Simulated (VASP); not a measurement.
# PdPt in VASP: reference runs

Aim: a first look at PdPt with PBE, on the cell as given.

All numbers are computed with VASP 6.6.1; they aren't measurements. Logs are shortened: lines on timing, memory, paths and dates and some standing lists are left out, and cuts for length are marked.

### Step 1. The undisturbed slab

The cell holds a slab with vacuum, 6 atoms: a = 2.767 Å, b = 2.767 Å, c = 26.401 Å, α = 90.00°, β = 90.00°, γ = 120.00°.

### Step 2. Single point, PBE (the (0 0 1) slab of PdPt, cut from the database cell, not relaxed)

The input, INCAR:

```
SYSTEM = PdPt
ALGO     = Normal         ! electronic algorithm
DIPOL    = 0.5 0.5 0.500
EDIFF    = 1E-7           ! SCF threshold, eV
ENCUT    = 520            ! plane-wave cutoff, eV
GGA      = PE             ! functional
IDIPOL   = 3            
ISIF     = 2              ! what is computed and relaxed
ISMEAR   = -1             ! smearing method
LASPH    = .TRUE.         ! aspherical terms in the spheres
LCHARG   = .FALSE.        ! write CHGCAR
LDIPOL   = .TRUE.       
LREAL    = .FALSE.        ! projectors in reciprocal space
LWAVE    = .FALSE.        ! write WAVECAR
NBANDS   = 39             ! bands
NELM     = 60             ! most SCF steps
PREC     = Accurate       ! precision mode
SIGMA    = 0.05           ! smearing width, eV
```

The input, KPOINTS:

```
k-points
0
G
  11 11 1
  0 0 0
```

The input, POSCAR:

```
PdPt
1.0
    2.7668025956      0.0000000000      0.0000000000
   -1.3834012978      2.3961213350      0.0000000000
    0.0000000000      0.0000000000     26.4009171702
Pt Pd
3 3
Direct
    0.3333333333      0.6666666667      0.2840810397
    0.0000000000      0.0000000000      0.4568162079
    0.6666666666      0.3333333333      0.6295513762
    0.6666666667      0.3333333333      0.3704486238
    0.3333333333      0.6666666667      0.5431837921
    0.0000000000      0.0000000000      0.7159189603
```

Potentials or basis: VASP PAW PBE potentials, release 64 (Pt, Pd).

Run with:

```bash
$ cat potpaw_PBE.64/Pt/POTCAR potpaw_PBE.64/Pd/POTCAR > POTCAR
$ mpirun -np 1 vasp_std > vasp.out
```

OUTCAR:

```text
SYSTEM = PdPt
   EDIFF = 1E-7
   ENCUT = 520
   GGA = PE
   ISIF = 2
   ISMEAR = -1
   LASPH = .TRUE.
   LREAL = .FALSE.
   NELM = 60
   PREC = Accurate

 ion  position               nearest neighbor table
   1  0.333  0.667  0.284-   4 2.78   4 2.78   4 2.78
   2  0.000  0.000  0.457-   4 2.78   4 2.78   4 2.78   5 2.78   5 2.78   5 2.78
   3  0.667  0.333  0.630-   5 2.78   6 2.78   6 2.78   5 2.78   5 2.78   6 2.78
   4  0.667  0.333  0.370-   1 2.78   2 2.78   1 2.78   2 2.78   2 2.78   1 2.78
   5  0.333  0.667  0.543-   3 2.78   3 2.78   3 2.78   2 2.78   2 2.78   2 2.78
   6  0.000  0.000  0.716-   3 2.78   3 2.78   3 2.78

  LATTYP: Found a hexagonal cell.
 ALAT       =     2.7668025956
 C/A-ratio  =     9.5420313730

  Lattice vectors:

 A1 = (   2.7668025956,   0.0000000000,   0.0000000000)
 A2 = (  -1.3834012978,   2.3961213350,   0.0000000000)
 A3 = (   0.0000000000,   0.0000000000,  26.4009171702)

Analysis of symmetry for initial positions (statically):
=====================================================================
 Subroutine PRICEL returns:
 Original cell was already a primitive cell.

 Routine SETGRP: Setting up the symmetry group for a
 hexagonal supercell.

 Subroutine GETGRP returns: Found  6 space group operations
 (whereof  6 operations were pure point group operations)
 out of a pool of 24 trial point group operations.

The static configuration has the point symmetry C_3v.

Analysis of symmetry for dynamics (positions and initial velocities):
=====================================================================
 Subroutine PRICEL returns:
 Original cell was already a primitive cell.

 Routine SETGRP: Setting up the symmetry group for a
 hexagonal supercell.

 Subroutine GETGRP returns: Found  6 space group operations
 (whereof  6 operations were pure point group operations)
 out of a pool of 24 trial point group operations.

The dynamic configuration has the point symmetry C_3v.

 Subroutine INISYM returns: Found  6 space group operations
 (whereof  6 operations are pure point group operations),
 and found     1 'primitive' translations

----------------------------------------------------------------------------------------

                                     Primitive cell

  volume of cell :     175.0274

  direct lattice vectors                    reciprocal lattice vectors
     2.766802596  0.000000000  0.000000000     0.361428026  0.208670568  0.000000000
    -1.383401298  2.396121335  0.000000000     0.000000000  0.417341136  0.000000000
     0.000000000  0.000000000 26.400917170     0.000000000  0.000000000  0.037877472

  length of vectors
     2.766802596  2.766802596 26.400917170     0.417341136  0.417341136  0.037877472

  position of ions in fractional coordinates (direct lattice)
     0.333333333  0.666666667  0.284081040
     0.000000000  0.000000000  0.456816208
     0.666666667  0.333333333  0.629551376
     0.666666667  0.333333333  0.370448624
     0.333333333  0.666666667  0.543183792
     0.000000000  0.000000000  0.715918960

  ion indices of the primitive-cell ions
   primitive index   ion index
                 1           1
                 2           2
                 3           3
                 4           4
                 5           5
                 6           6

----------------------------------------------------------------------------------------

 KPOINTS: k-points

Automatic generation of k-mesh.
 Grid dimensions read from file:
 generate k-points for:   11   11    1

 Generating k-lattice:

  Cartesian coordinates                     Fractional coordinates (reciprocal lattice)
     0.032857093  0.018970052  0.000000000     0.090909091 -0.000000000  0.000000000
     0.000000000  0.037940103  0.000000000     0.000000000  0.090909091  0.000000000
     0.000000000  0.000000000  0.037877472     0.000000000  0.000000000  1.000000000

  Length of vectors
     0.037940103  0.037940103  0.037877472

  Shift w.r.t. Gamma in fractional coordinates (k-lattice)
     0.000000000  0.000000000  0.000000000

 Subroutine IBZKPT returns following result:
 ===========================================

 Found     16 irreducible k-points:

 Following reciprocal coordinates:
            Coordinates               Weight
  0.000000  0.000000  0.000000      1.000000
  0.090909 -0.000000  0.000000      6.000000
  0.181818  0.000000  0.000000      6.000000
  0.272727 -0.000000  0.000000      6.000000
  0.363636 -0.000000  0.000000      6.000000
  0.454545 -0.000000  0.000000      6.000000
[... 8 lines left out ...]
  0.272727  0.272727  0.000000      6.000000
  0.363636  0.272727  0.000000      6.000000
   k-points           NKPTS =     16   k-points in BZ     NKDIM =     16   number of bands    NBANDS=     39
   number of dos      NEDOS =    301   number of ions     NIONS =      6
   total plane-waves  NPLWV = 112896
   dimension x,y,z NGX =    24 NGY =   24 NGZ =  196
   dimension x,y,z NGXF=    48 NGYF=   48 NGZF=  392
   ions per type =               3   3
   NGX,Y,Z   is equivalent  to a cutoff of  14.42, 14.42, 12.34 a.u.
   NGXF,Y,Z  is equivalent  to a cutoff of  28.84, 28.84, 24.68 a.u.
 SYSTEM =  PdPt
   PREC   = accura    normal or accurate (medium, high low for compatibility)
   ISTART =      0    job   : 0-new  1-cont  2-samecut
   ICHARG =      2    charge: 1-file 2-atom 10-const
   ISPIN  =      1    spin polarized calculation?
   LNONCOLLINEAR =      F non collinear calculations
   LSORBIT =      F    spin-orbit coupling
   LASPH  =      T    aspherical Exc in radial PAW
   ENCUT  =  520.0 eV  38.22 Ry    6.18 a.u.   5.14  5.14 49.09*2*pi/ulx,y,z
   NELM   =     60;   NELMIN=  2; NELMDL= -5     # of ELM steps
   EDIFF  = 0.1E-06   stopping-criterion for ELM
   LREAL  =      F    real-space projection
   EDIFFG = 0.1E-05   stopping-criterion for IOM
   NSW    =      0    number of steps for IOM
   IBRION =     -1    ionic relax: 0-MD 1-quasi-New 2-CG
   NFREE  =      0    steps in history (QN), initial steepest desc. (CG)
   ISIF   =      2    stress and relaxation
   ISYM   =      2    0-nonsym 1-usesym 2-fastsym
   POTIM  = 0.5000    time-step for ionic-motion
   TEBEG  =    0.0;   TEEND  =   0.0 temperature during run
   PSTRESS=    0.0 pullay stress
   NELECT =      60.0000    total number of electrons
   NUPDOWN=      -1.0000    fix difference up-down
   EMIN   =  10.00;   EMAX   =-10.00  energy-range for DOS
   EFERMI =   0.00;   METHOD = LEGACY
   ISMEAR =    -1;   SIGMA  =   0.05  broadening in eV -4-tet -1-fermi 0-gaus
   EFERMI_NEDOS =   21; number of points for ismear=-14 and -15
   IALGO  =     38    algorithm
   IMIX   =      4    mixing-type and parameters
     AMIX     =   0.40;   BMIX     =  1.00
     AMIX_MAG =   1.60;   BMIX_MAG =  1.00
  volume/ion in A,a.u.               =      29.17       196.86
  Fermi-wavevector in a.u.,A,eV,Ry     =   1.145750  2.165154 17.860958  1.312743
  Thomas-Fermi vector in A             =   2.282437
   LORBIT       =      0    0 simple, 1 ext, 2 COOP (PROOUT), +10 PAW based schemes
   GGA     = PE    functional components
   LHFCALC =     F    Hartree Fock is set to
   AEXX    =    0.0000 exact exchange contribution
   IVDW    =     0    specifies the selected vdW correction
   LEPSILON=     F    determine dielectric tensor
   LRPA    =     F    only Hartree local field effects (RPA)
 non-spin polarized calculation
  energy-cutoff  :      520.00
  volume of cell :      175.03
 maximum number of plane-waves:      4741
 NGX is ok and might be reduce to    24
   NGX = 11   NGY = 11   NGZ = 99

 dipolmoment           0.000000      0.000000      0.002834 electrons x Angstroem

 number of electron      60.0000004 magnetization

 dipolmoment           0.000000      0.000000     -0.018460 electrons x Angstroem

 Free energy of the ion-electron system (eV)
  ---------------------------------------------------
  ext. energy  EPLUGINS =         0.00000000
  ---------------------------------------------------
  free energy    TOTEN  =       -32.99740415 eV

  energy without entropy =      -32.87595805  energy(sigma->0) =      -32.93668110

 E-fermi :   2.6792     XC(G=0):  -7.5114

 val. band max:        2.6785803714   @ k =   0.4545  -0.0000   0.0000
 cond. band min:       2.6834022356   @ k =   0.0909  -0.0000   0.0000
 fundamental gap:      0.0048218642
 Fermi energy:         2.6792097525

 k-point     1 :       0.0000    0.0000    0.0000
  band No.  band energies     occupation
      1      -5.9485      2.00000
      2      -5.4505      2.00000
      3      -4.8024      2.00000
      4      -3.2318      2.00000
      5      -2.9947      2.00000
      6      -2.6061      2.00000
[... 31 lines left out ...]
     38       7.8045      0.00000
     39       8.2518      0.00000

 k-point     2 :       0.0909   -0.0000    0.0000
  band No.  band energies     occupation
      1      -5.6569      2.00000
      2      -5.1592      2.00000
      3      -4.5038      2.00000
      4      -3.0192      2.00000
      5      -2.7774      2.00000
      6      -2.3946      2.00000
[... 31 lines left out ...]
     38       8.0211      0.00000
     39       8.4491      0.00000

 k-point     3 :       0.1818    0.0000    0.0000
  band No.  band energies     occupation
      1      -4.8629      2.00000
      2      -4.3897      2.00000
      3      -3.7335      2.00000
      4      -2.5346      2.00000
      5      -2.2809      2.00000
      6      -1.9769      2.00000
[... 496 lines left out ...]
 k-point    15 :       0.2727    0.2727    0.0000
  band No.  band energies     occupation
      1      -2.4656      2.00000
      2      -2.3128      2.00000
      3      -2.1550      2.00000
      4      -2.0234      2.00000
      5      -1.9223      2.00000
      6      -1.7409      2.00000
[... 31 lines left out ...]
     38      10.2913      0.00000
     39      10.3856      0.00000

 k-point    16 :       0.3636    0.2727    0.0000
  band No.  band energies     occupation
      1      -2.4005      2.00000
      2      -2.1996      2.00000
      3      -2.0410      2.00000
      4      -1.9616      2.00000
      5      -1.8150      2.00000
      6      -1.6900      2.00000
[... 31 lines left out ...]
     38       9.9604      0.00000
     39      10.4948      0.00000

------------------------ aborting loop because EDIFF is reached ----------------------------------------

 vacuum level on the upper side and lower side of the slab       (xc-potential included)        -0.252         0.241

  FORCE on cell =-STRESS in cart. coord.  units (eV):
  Direction    XX          YY          ZZ          XY          YZ          ZX
  --------------------------------------------------------------------------------------
  -------------------------------------------------------------------------------------
  Total       -0.5334381     -0.5334381      1.5543945      0.0000000      0.0000000     -0.0000000
  in kB       -4.8830213     -4.8830213     14.2287205      0.0000000      0.0000000     -0.0000000
  external PRESSURE =       1.4875593 kB  Pullay stress =       0.0000000 kB

 VOLUME and BASIS-vectors are now :
 -----------------------------------------------------------------------------
  energy-cutoff  :      520.00
  volume of cell :      175.03
      direct lattice vectors                 reciprocal lattice vectors
     2.766802596  0.000000000  0.000000000     0.361428026  0.208670568  0.000000000
    -1.383401298  2.396121335  0.000000000     0.000000000  0.417341136  0.000000000
     0.000000000  0.000000000 26.400917170     0.000000000  0.000000000  0.037877472

 POSITION                                       TOTAL-FORCE (eV/Angst)
 -----------------------------------------------------------------------------------
     -0.00000      1.59741      7.50000         0.000000      0.000000     -0.226816
      0.00000      0.00000     12.06037        -0.000000      0.000000      0.012210
      1.38340      0.79871     16.62073        -0.000000      0.000000     -0.139074
      1.38340      0.79871      9.78018         0.000000     -0.000000      0.144148
     -0.00000      1.59741     14.34055         0.000000      0.000000     -0.023927
      0.00000      0.00000     18.90092        -0.000000      0.000000      0.233459
 -----------------------------------------------------------------------------------
    total drift:                                0.000000      0.000000     -0.000197

  FREE ENERGIE OF THE ION-ELECTRON SYSTEM (eV)
  ---------------------------------------------------
  free  energy   TOTEN  =       -32.9974041478 eV

  energy  without entropy=      -32.8759580544  energy(sigma->0) =      -32.93668110

 vacuum level on the upper side and lower side of the slab         7.857         8.360
```

Run time: 2.7 min. Hardware: 1 thread of Intel Xeon 6975P-C (Granite Rapids), shared host; peak memory 0.36 GiB.

Results:

* Free energy: -32.9974 eV
* Largest force: 0.233 eV/Å
* Band gap on the k mesh: none (metal or under the smearing width)

Forces on the atoms (eV/Å):
```
Pt   0.000  0.000 -0.227
Pt   0.000  0.000  0.012
Pt   0.000  0.000 -0.139
Pd   0.000  0.000  0.144
Pd   0.000  0.000 -0.024
Pd   0.000  0.000  0.233
```

Spin-orbit coupling is left out, which matters for the levels of Pt.
